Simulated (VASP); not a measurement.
## FeAs (Westerveldite): how cutoff and mesh change the moments

How far do the magnetic moments of FeAs (Westerveldite) depend on cutoff and mesh? The starting structure is a measured crystal structure from the Crystallography Open Database. The reference starts from antiferromagnetic moments, in one pattern that fits into this cell.

Calculated with VASP 6.6.1; Kohn-Sham DFT with plane waves and PAW; PBEsol.

The database entry behind the starting cell differs from later determinations by our own check (old inner coordinates), so it need not match the best structure at ambient conditions.

## 1. Starting point

Symmetry: Pnma, No. 62, orthorhombic system. The conventional cell has a = 5.439 Å, b = 3.373 Å, c = 6.028 Å, α = 90.00°, β = 90.00°, γ = 90.00°. Nearest to As lie 6 Fe at 2.34 to 2.57 Å. Fe has 6 As at 2.34 to 2.57 Å nearest. Farther neighbours are not listed.

As a file:

```cif
data_structure
_symmetry_space_group_name_H-M 'Pnma'
_symmetry_Int_Tables_number 62
_cell_length_a 5.4390
_cell_length_b 3.3730
_cell_length_c 6.0280
_cell_angle_alpha 90.000
_cell_angle_beta 90.000
_cell_angle_gamma 90.000
_cell_volume 110.59
loop_
_atom_site_label
_atom_site_type_symbol
_atom_site_symmetry_multiplicity
_atom_site_Wyckoff_symbol
_atom_site_fract_x
_atom_site_fract_y
_atom_site_fract_z
_atom_site_occupancy
As1 As 4 c 0.30000 0.75000 0.92000 1
Fe1 Fe 4 c 0.49000 0.75000 0.31000 1
```

## 2. Reference run

The input, INCAR:

```
SYSTEM = FeAs
PREC = Accurate
ENCUT = 400
EDIFF = 1E-06
NELM = 150
ISMEAR = 1
SIGMA = 0.15
LREAL = .FALSE.
ALGO = Normal
GGA = PS
NBANDS = 38
ISPIN = 2
MAGMOM = 0 0 0 0 3 -3 3 -3
LMAXMIX = 4
LORBIT = 11
LWAVE = .FALSE.
LCHARG = .FALSE.
KPAR = 4
```

The input, POSCAR:

```
FeAs
1.0
    5.4390000000      0.0000000000      0.0000000000
    0.0000000000      3.3730000000      0.0000000000
    0.0000000000      0.0000000000      6.0280000000
As Fe
4 4
Direct
    0.3000000000      0.7500000000      0.9200000000
    0.7000000000      0.2500000000      0.0800000000
    0.2000000000      0.2500000000      0.4200000000
    0.8000000000      0.7500000000      0.5800000000
    0.4900000000      0.7500000000      0.3100000000
    0.5100000000      0.2500000000      0.6900000000
    0.0100000000      0.2500000000      0.8100000000
    0.9900000000      0.7500000000      0.1900000000
```

The input, KPOINTS:

```
Automatic mesh
0
Gamma
6 10 6
0 0 0
```

The projector-augmented-wave data sets are As and Fe (PBE family, release 64).

Started as:

```console
mpirun -np 4 vasp_std
```

What it wrote:

```text
[banner, memory and clock lines left out]
running    4 mpi-ranks, on    1 nodes
 distrk:  each k-point on    1 cores,    4 groups
 distr:  one band on    1 cores,    1 groups

 POSCAR found type information on POSCAR AsFe
 POSCAR found :  2 types and       8 ions
|                                                                             |
|               ----> ADVICE to this user running VASP <----                  |
|                                                                             |
|     You enforced a specific xc type in the INCAR file but a different       |
|     [... a line on the potential file left out ...]
|     I HOPE YOU KNOW WHAT YOU ARE DOING!                                     |
|                                                                             |

 LDA part: xc-table for (Slater+PW92), standard interpolation
 POSCAR, INCAR and KPOINTS ok, starting setup
 FFT: planning ... GRIDC
 FFT: planning ... GRID_SOFT
 FFT: planning ... GRID
 WAVECAR not read
 entering main loop
       N       E                     dE             d eps       ncg     rms          rms(c)
DAV:   1     0.357235849715E+03    0.35724E+03   -0.17890E+04 14592   0.119E+03
DAV:   2    -0.293755285220E+02   -0.38661E+03   -0.36862E+03 14592   0.321E+02
DAV:   3    -0.621284001380E+02   -0.32753E+02   -0.30531E+02 17604   0.107E+02
DAV:   4    -0.636604018692E+02   -0.15320E+01   -0.15112E+01 18736   0.231E+01
DAV:   5    -0.637021199677E+02   -0.41718E-01   -0.41685E-01 18594   0.348E+00    0.270E+01
DAV:   6    -0.699685728084E+02   -0.62665E+01   -0.93078E+01 19904   0.121E+02    0.353E+01
DAV:   7    -0.579965136948E+02    0.11972E+02   -0.42356E+01 16678   0.936E+01    0.599E+00
DAV:   8    -0.583720891220E+02   -0.37558E+00   -0.53127E+00 16738   0.104E+01    0.410E+00
DAV:   9    -0.582473224973E+02    0.12477E+00   -0.39999E-01 20650   0.700E+00    0.114E+00
DAV:  10    -0.582396970813E+02    0.76254E-02   -0.34497E-02 22744   0.138E+00    0.419E-01
DAV:  11    -0.582384900451E+02    0.12070E-02   -0.44298E-03 17352   0.713E-01    0.174E-01
DAV:  12    -0.582384586287E+02    0.31416E-04   -0.23502E-04 18420   0.183E-01    0.678E-02
DAV:  13    -0.582384830184E+02   -0.24390E-04   -0.13909E-04 23318   0.154E-01    0.447E-02
DAV:  14    -0.582384893453E+02   -0.63269E-05   -0.45817E-05 22754   0.681E-02    0.194E-02
DAV:  15    -0.582384923005E+02   -0.29552E-05   -0.10626E-05 18658   0.367E-02    0.160E-02
DAV:  16    -0.582384922432E+02    0.57347E-07   -0.21537E-06 10058   0.151E-02
   1 F= -.58238492E+02 E0= -.58243137E+02  d E =0.139341E-01  mag=     0.0000
```

Wall time 2.9 min (4 MPI ranks of AMD EPYC 7R43, shared host); peak memory 1.8 GiB; 11 min of CPU time.

Lines that name or quote the potential files are left out of all logs, and their timing lines are given in words.

From OUTCAR (step 2):

```text
ion  position               nearest neighbor table
   1  0.300  0.750  0.920-   8 2.34   7 2.40   7 2.40   6 2.46   6 2.46   5 2.57   2 2.92   2 2.92

  LATTYP: Found a simple orthorhombic cell.
 ALAT       =     3.3730000000
 B/A-ratio  =     1.6125111177
 C/A-ratio  =     1.7871331159

 Subroutine GETGRP returns: Found  8 space group operations
 (whereof  2 operations were pure point group operations)

The static configuration has the point symmetry S_2 .
 The point group associated with its full space group is D_2h.

 Found     96 irreducible k-points:

   k-points           NKPTS =     96   k-points in BZ     NKDIM =     96   number of bands    NBANDS=     38

   dimension x,y,z NGX =    36 NGY =   24 NGZ =   40
   dimension x,y,z NGXF=    72 NGYF=   48 NGZF=   80

   ENCUT  =  400.0 eV  29.40 Ry    5.42 a.u.   8.87  5.50  9.83*2*pi/ulx,y,z

   NELECT =      52.0000    total number of electrons

 k-points in reciprocal lattice and weights: Automatic mesh
   0.00000000  0.00000000  0.00000000       0.003
   0.16666667  0.00000000  0.00000000       0.006
   0.33333333  0.00000000  0.00000000       0.006
   0.50000000  0.00000000  0.00000000       0.003
   0.00000000  0.10000000  0.00000000       0.006
   0.16666667  0.10000000  0.00000000       0.011
   0.33333333  0.10000000  0.00000000       0.011
   0.50000000  0.10000000  0.00000000       0.006
   0.00000000  0.20000000  0.00000000       0.006
[...]
0.33333333  0.50000000  0.50000000       0.006
   0.50000000  0.50000000  0.50000000       0.003

 average (electrostatic) potential at core
       1 -47.7707       2 -47.7707       3 -47.7707       4 -47.7707       5 -41.9404
       6 -41.9404       7 -41.9404       8 -41.9404

 E-fermi :   6.9359

 spin component 1
 k-point     1 :       0.0000    0.0000    0.0000
  band No.  band energies     occupation
    ...
     23       6.3353      1.00000
     24       6.3938      1.00000
     25       6.4218      1.00001
     26       6.7475      1.03531
     27       6.8115      0.99713
     28       7.3934     -0.00007
     29       8.0342     -0.00000
     30       8.3691     -0.00000
     31       9.6334     -0.00000
     32       9.7860     -0.00000
    ...

 k-point     2 :       0.1667    0.0000    0.0000
  band No.  band energies     occupation
    ...
     23       6.4540      1.00003
     24       6.4941      1.00013
     25       6.6348      1.00782
     26       6.7977      1.01490
     27       6.8610      0.86940
     28       7.3867     -0.00009
     29       8.0504     -0.00000
     30       8.6300     -0.00000
     31       9.2956     -0.00000
     32       9.7538     -0.00000
    ...

 k-point     3 :       0.3333    0.0000    0.0000
  band No.  band energies     occupation
    ...
     22       6.3279      1.00000
     23       6.6286      1.00682
     24       6.6428      1.00926
     25       6.7242      1.03135
     26       6.8560      0.88752
     27       7.3723     -0.00015
     28       7.5266     -0.00000
     29       7.9694     -0.00000
     30       8.6464     -0.00000
     31       9.4167     -0.00000
    ...

 k-point     4 :       0.5000    0.0000    0.0000
  band No.  band energies     occupation
    ...
     22       6.3418      1.00000
     23       6.6732      1.01639
     24       6.6830      1.01918
     25       6.7158      1.02909
     26       6.8612      0.86868
     27       7.3580     -0.00025
     28       7.7760     -0.00000
     29       8.5256     -0.00000
     30       8.5419     -0.00000
     31       8.7908     -0.00000
    ...

 k-point     5 :       0.0000    0.1000    0.0000
  band No.  band energies     occupation
    ...
     23       6.3415      1.00000
     24       6.5058      1.00019
     25       6.6853      1.01986
     26       6.7523      1.03546
     27       6.7702      1.03284
     28       7.4615     -0.00000
     29       8.2384     -0.00000
     30       8.2477     -0.00000
     31       9.0576     -0.00000
     32       9.2302     -0.00000
    ...

 k-point     6 :       0.1667    0.1000    0.0000
  band No.  band energies     occupation
    ...
     23       6.3645      1.00000
     24       6.6427      1.00923
     25       6.6933      1.02229
     26       6.7806      1.02839
     27       6.8555      0.88900
     28       7.4633     -0.00000
     29       8.3026     -0.00000
     30       8.4596     -0.00000
     31       9.0237     -0.00000
     32       9.1972     -0.00000
    ...

  Total       -5.2462307     -7.1056911     -6.7991725      0.0000000      0.0000000      0.0000000
  in kB      -76.0062538   -102.9457126    -98.5049370      0.0000000      0.0000000      0.0000000
  external PRESSURE =     -92.4856344 kB  Pullay stress =       0.0000000 kB

  energy-cutoff  :      400.00
  volume of cell :      110.59
      direct lattice vectors                 reciprocal lattice vectors
     5.439000000  0.000000000  0.000000000     0.183857327  0.000000000  0.000000000
     0.000000000  3.373000000  0.000000000     0.000000000  0.296471983  0.000000000
     0.000000000  0.000000000  6.028000000     0.000000000  0.000000000  0.165892502

 POSITION                                       TOTAL-FORCE (eV/Angst)
 -----------------------------------------------------------------------------------
      1.63170      2.52975      5.54576         0.108171     -0.000000      0.178667
      3.80730      0.84325      0.48224        -0.108171      0.000000     -0.178667
      1.08780      0.84325      2.53176        -0.108171     -0.000000      0.178667
      4.35120      2.52975      3.49624         0.108171     -0.000000     -0.178667
      2.66511      2.52975      1.86868         0.342720      0.000000     -0.707519
      2.77389      0.84325      4.15932        -0.342720      0.000000      0.707519
      0.05439      0.84325      4.88268        -0.342720      0.000000     -0.707519
      5.38461      2.52975      1.14532         0.342720      0.000000      0.707519
 -----------------------------------------------------------------------------------
    total drift:                                0.000000      0.000000     -0.000000

  FREE ENERGIE OF THE ION-ELECTRON SYSTEM (eV)
  ---------------------------------------------------
  free  energy   TOTEN  =       -58.2384922432 eV

  energy  without entropy=      -58.2524263143  energy(sigma->0) =      -58.24313693

 total charge
# of ion       s       p       d       tot
------------------------------------------
    1        1.210   1.495   0.101   2.805
    2        1.210   1.495   0.101   2.805
    3        1.210   1.495   0.101   2.805
    4        1.210   1.495   0.101   2.805
    5        0.385   0.506   6.462   7.353
    6        0.385   0.506   6.462   7.353
    7        0.385   0.506   6.462   7.353
    8        0.385   0.506   6.462   7.353
--------------------------------------------------
tot          6.381   8.003  26.249  40.633

 magnetization (x)
# of ion       s       p       d       tot
------------------------------------------
    1        0.002  -0.007   0.000  -0.005
    2       -0.002   0.007  -0.000   0.005
    3        0.002  -0.007   0.000  -0.005
    4       -0.002   0.007  -0.000   0.005
    5        0.014   0.018   1.233   1.265
    6       -0.014  -0.018  -1.233  -1.265
    7        0.014   0.018   1.233   1.265
    8       -0.014  -0.018  -1.233  -1.265
--------------------------------------------------
tot          0.000   0.000   0.000   0.000

[... 1 further part left out ...]
```

The PAW data sets were made with PBE, which is usual practice but a small mismatch for other functionals. At this level the cell is under a tension of 9.2 GPa, so at these settings it is away from equilibrium.

Reference: the moments inside the Fe spheres have a mean size of 1.26 μB, and the cell carries 0.00 μB, with no gap.

## 3. Run with a 3×5×3 mesh

Against step 2 the input has a 3×5×3 mesh.

INCAR is that of step 2.

POSCAR is that of step 2.

The input, KPOINTS:

```
Automatic mesh
0
Gamma
3 5 3
0 0 0
```

Started as:

```console
mpirun -np 4 vasp_std
```

What it wrote:

```text
[banner, memory and clock lines left out]
running    4 mpi-ranks, on    1 nodes
[...]
[... a notice as in an earlier step ...]

 LDA part: xc-table for (Slater+PW92), standard interpolation
 POSCAR, INCAR and KPOINTS ok, starting setup
[...]
entering main loop
       N       E                     dE             d eps       ncg     rms          rms(c)
DAV:   1     0.355946748861E+03    0.35595E+03   -0.17860E+04  1824   0.118E+03
DAV:   2    -0.299139920565E+02   -0.38586E+03   -0.36802E+03  1824   0.322E+02
DAV:   3    -0.621165725370E+02   -0.32203E+02   -0.29969E+02  2190   0.106E+02
DAV:   4    -0.636512031922E+02   -0.15346E+01   -0.15126E+01  2302   0.231E+01
[...]
DAV:  14    -0.582494152437E+02   -0.77581E-05   -0.45945E-05  2850   0.696E-02    0.207E-02
DAV:  15    -0.582494184000E+02   -0.31562E-05   -0.10916E-05  2398   0.393E-02    0.157E-02
DAV:  16    -0.582494184007E+02   -0.75579E-09   -0.24992E-06  1322   0.156E-02
   1 F= -.58249418E+02 E0= -.58254538E+02  d E =0.153579E-01  mag=    -0.0000
```

Run time: 42 s. Hardware: 4 MPI ranks; peak memory 0.78 GiB; 2.7 min of CPU time.

Parts of OUTCAR (step 3):

```text
  Total       -5.2965865     -7.3219402     -6.8165986      0.0000000      0.0000000      0.0000000
  in kB      -76.7357964   -106.0786818    -98.7574027      0.0000000      0.0000000      0.0000000
  external PRESSURE =     -93.8572936 kB  Pullay stress =       0.0000000 kB

 POSITION                                       TOTAL-FORCE (eV/Angst)
 -----------------------------------------------------------------------------------
      1.63170      2.52975      5.54576         0.101135      0.000000      0.174813
      3.80730      0.84325      0.48224        -0.101135      0.000000     -0.174813
      1.08780      0.84325      2.53176        -0.101135      0.000000      0.174813
      4.35120      2.52975      3.49624         0.101135      0.000000     -0.174813
      2.66511      2.52975      1.86868         0.340554      0.000000     -0.721142
      2.77389      0.84325      4.15932        -0.340554      0.000000      0.721142
      0.05439      0.84325      4.88268        -0.340554     -0.000000     -0.721142
      5.38461      2.52975      1.14532         0.340554     -0.000000      0.721142
 -----------------------------------------------------------------------------------
    total drift:                                0.000000      0.000000     -0.000000

  FREE ENERGIE OF THE ION-ELECTRON SYSTEM (eV)
  ---------------------------------------------------
  free  energy   TOTEN  =       -58.2494184007 eV

  energy  without entropy=      -58.2647763499  energy(sigma->0) =      -58.25453772

 magnetization (x)
# of ion       s       p       d       tot
------------------------------------------
    1        0.002  -0.007   0.000  -0.005
    2       -0.002   0.007  -0.000   0.005
    3        0.002  -0.007   0.000  -0.005
    4       -0.002   0.007  -0.000   0.005
    5        0.013   0.017   1.219   1.250
    6       -0.013  -0.017  -1.219  -1.250
    7        0.013   0.017   1.219   1.250
    8       -0.013  -0.017  -1.219  -1.250
--------------------------------------------------
tot          0.000   0.000   0.000   0.000

[... 1 part as in an earlier step ...]

[... 2 further parts left out ...]
[key lines of the parts left out:]
E-fermi :   6.9314
```

A 3×5×3 mesh: the moments inside the Fe spheres have a mean size of 1.25 μB, and the cell carries 0.00 μB, with no gap.

## 4. Run with an 8×12×8 mesh

Against step 2 the input has an 8×12×8 mesh.

INCAR is that of step 3.

POSCAR is that of step 3.

The input, KPOINTS:

```
Automatic mesh
0
Gamma
8 12 8
0 0 0
```

Started as:

```console
mpirun -np 4 vasp_std
```

What it wrote:

```text
[... set-up lines as in an earlier step ...]
 entering main loop
       N       E                     dE             d eps       ncg     rms          rms(c)
DAV:   1     0.357928211778E+03    0.35793E+03   -0.17883E+04 26600   0.119E+03
DAV:   2    -0.291604930609E+02   -0.38709E+03   -0.36886E+03 26600   0.321E+02
DAV:   3    -0.621384718159E+02   -0.32978E+02   -0.30797E+02 32230   0.107E+02
DAV:   4    -0.636616460265E+02   -0.15232E+01   -0.15044E+01 34208   0.232E+01
[...]
DAV:  14    -0.582389593964E+02   -0.66223E-05   -0.46213E-05 41572   0.681E-02    0.195E-02
DAV:  15    -0.582389623533E+02   -0.29569E-05   -0.10908E-05 33918   0.372E-02    0.160E-02
DAV:  16    -0.582389622929E+02    0.60361E-07   -0.22137E-06 18244   0.151E-02
   1 F= -.58238962E+02 E0= -.58243736E+02  d E =0.143201E-01  mag=     0.0000
```

It took 7.5 min on 4 MPI ranks; peak memory 2.8 GiB.

[end of part 1 of 2]

[Lines on the potential files, build, host, timing and source positions are cut from VASP's logs without a mark.]

[Logs are printed without paths, hosts, clocks, repeated set-up lines and the standing remarks that a program may print on its own settings, such as how far it seeks lower states.]

[Hosts, paths, dates, database ids (printed as entryN), source tags and the programs' standing remarks are cut or masked in the printed files.]
